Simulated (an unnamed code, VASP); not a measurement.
TeAu16S7 (a cell with a defect): VASP beside the unnamed code

Contents of INCAR:

```
PREC     = Accurate       # precision mode
ENCUT    = 520            # plane-wave cutoff, eV
EDIFF    = 1E-8           # SCF threshold, eV
ISMEAR   = -1             # smearing method
SIGMA    = 0.01           # smearing width, eV
LREAL    = Auto         
LASPH    = T              # aspherical terms in the spheres
NELM     = 100            # most SCF steps
ALGO     = Fast           # electronic algorithm
ISIF     = 2              # what is computed and relaxed
LWAVE    = F              # write WAVECAR
LCHARG   = F              # write CHGCAR
GGA      = PE             # functional
LEFG     = T            
NBANDS   = 130            # bands
```

KPOINTS

```
Automatic mesh
0
Gamma
  3 3 3
```

POSCAR

```
TeAu16S7
1.0
   -5.0205700000      5.0205700000      5.0205700000
    5.0205700000     -5.0205700000      5.0205700000
    5.0205700000      5.0205700000     -5.0205700000
Te S Au
1 7 16
Direct
    0.0000000000      0.0000000000      0.0000000000
    0.5000000000      0.5000000000      0.0000000000
    0.5000000000      0.0000000000      0.5000000000
    0.0000000000      0.5000000000      0.5000000000
    0.5000000000      0.5000000000      0.5000000000
    0.0000000000      0.0000000000      0.5000000000
    0.0000000000      0.5000000000      0.0000000000
    0.5000000000      0.0000000000      0.0000000000
    0.2500000000      0.2500000000      0.2500000000
    0.7500000000      0.7500000000      0.2500000000
    0.7500000000      0.2500000000      0.7500000000
    0.2500000000      0.7500000000      0.7500000000
    0.7500000000      0.5000000000      0.5000000000
    0.2500000000      0.0000000000      0.5000000000
    0.2500000000      0.5000000000      0.0000000000
    0.7500000000      0.0000000000      0.0000000000
    0.5000000000      0.5000000000      0.7500000000
    0.0000000000      0.0000000000      0.7500000000
    0.0000000000      0.5000000000      0.2500000000
    0.5000000000      0.0000000000      0.2500000000
    0.5000000000      0.7500000000      0.5000000000
    0.0000000000      0.2500000000      0.5000000000
    0.0000000000      0.7500000000      0.0000000000
    0.5000000000      0.2500000000      0.0000000000
```

Input for the unnamed code:

```yaml
crystal:
  lattice:
    - [-5.02057, 5.02057, 5.02057]
    - [5.02057, -5.02057, 5.02057]
    - [5.02057, 5.02057, -5.02057]
  atoms:
    - { symbol: Te, position: [0.0, 0.0, 0.0] }
    - { symbol: S, position: [0.5, 0.5, 0.0] }
    - { symbol: S, position: [0.5, 0.0, 0.5] }
    - { symbol: S, position: [0.0, 0.5, 0.5] }
    - { symbol: S, position: [0.5, 0.5, 0.5] }
    - { symbol: S, position: [0.0, 0.0, 0.5] }
    - { symbol: S, position: [0.0, 0.5, 0.0] }
    - { symbol: S, position: [0.5, 0.0, 0.0] }
    - { symbol: Au, position: [0.25, 0.25, 0.25] }
    - { symbol: Au, position: [0.75, 0.75, 0.25] }
    - { symbol: Au, position: [0.75, 0.25, 0.75] }
    - { symbol: Au, position: [0.25, 0.75, 0.75] }
    - { symbol: Au, position: [0.75, 0.5, 0.5] }
    - { symbol: Au, position: [0.25, 0.0, 0.5] }
    - { symbol: Au, position: [0.25, 0.5, 0.0] }
    - { symbol: Au, position: [0.75, 0.0, 0.0] }
    - { symbol: Au, position: [0.5, 0.5, 0.75] }
    - { symbol: Au, position: [0.0, 0.0, 0.75] }
    - { symbol: Au, position: [0.0, 0.5, 0.25] }
    - { symbol: Au, position: [0.5, 0.0, 0.25] }
    - { symbol: Au, position: [0.5, 0.75, 0.5] }
    - { symbol: Au, position: [0.0, 0.25, 0.5] }
    - { symbol: Au, position: [0.0, 0.75, 0.0] }
    - { symbol: Au, position: [0.5, 0.25, 0.0] }
kpoints:
  mp_grid: { grid: [3, 3, 3] }
scf:
  occupations: { method: fermi_dirac, width: 0.01 }
hamiltonian:
  xc: pbe
  pseudopotentials: { kind: paw }
output:
  forces: true
  stress: true
  populations: true
  efg:
    quadrupole_moments_barn: { S: -0.0694, Au: 0.547 }
    contact_densities: true
```

Alike in both runs: task electric field gradients; functional PBE; k mesh 3 × 3 × 3; occupations fermi-dirac, width 0.01 eV; no spin polarisation.

|  | VASP | unnamed code |
| --- | --- | --- |
| version | VASP 6.6.1 | unnamed code |
| potentials or method | VASP PAW PBE potentials, release 64 (Te, S, Au) | plane-wave PAW, scalar-relativistic |
| plane-wave cutoff (eV) | 520 | 420 |
| valence electrons in the cell | 224 | 362 |

```tsv
	VASP	unnamed code	unnamed code less VASP
gap on the k mesh at the Fermi level (eV)	1.37	1.34	-0.029
pressure (GPa)	27.4	27.9	+0.47
rms of the force components (eV/Å)	1.637	1.666	+0.0294
Vzz of the field gradient on the site that differs most (V/Å²)	-1236.0	-758.5	+477.53
```

Atom by atom the forces differ by 0.030 eV/Å (rms over components). The functional is the same, so the differences come from potentials, cutoffs and numerics. The two sets of potentials don't hold the same shells in valence. The unnamed code warned: «gradients_without_spin_orbit».

Caveats: so large a pressure means that the cell lies far from this level's equilibrium, or that cutoff or potentials fall short (VASP); spin-orbit coupling is left out, which moves the levels of the heavy elements. As with any semilocal functional, this PBE gap is likely too small.

Cost of the runs:

|  | VASP | unnamed code |
| --- | --- | --- |
| wall time | not given | 83 s |
| run on | 1 core | 1 thread |
| processor | Intel Xeon 6975P-C (Granite Rapids) | Arm Neoverse V1 |
| launch command | `mpirun -np 1 vasp_std > vasp.out` | `dft run input.yaml --threads 1 --pin off --max-ram 3072MiB --backend cpu --events-out ev --progress --plain --runs-dir out` |

Each run was timed once on a host shared with other jobs, which can slow it. A time includes anything else that the run computed. The unnamed code was a development build.
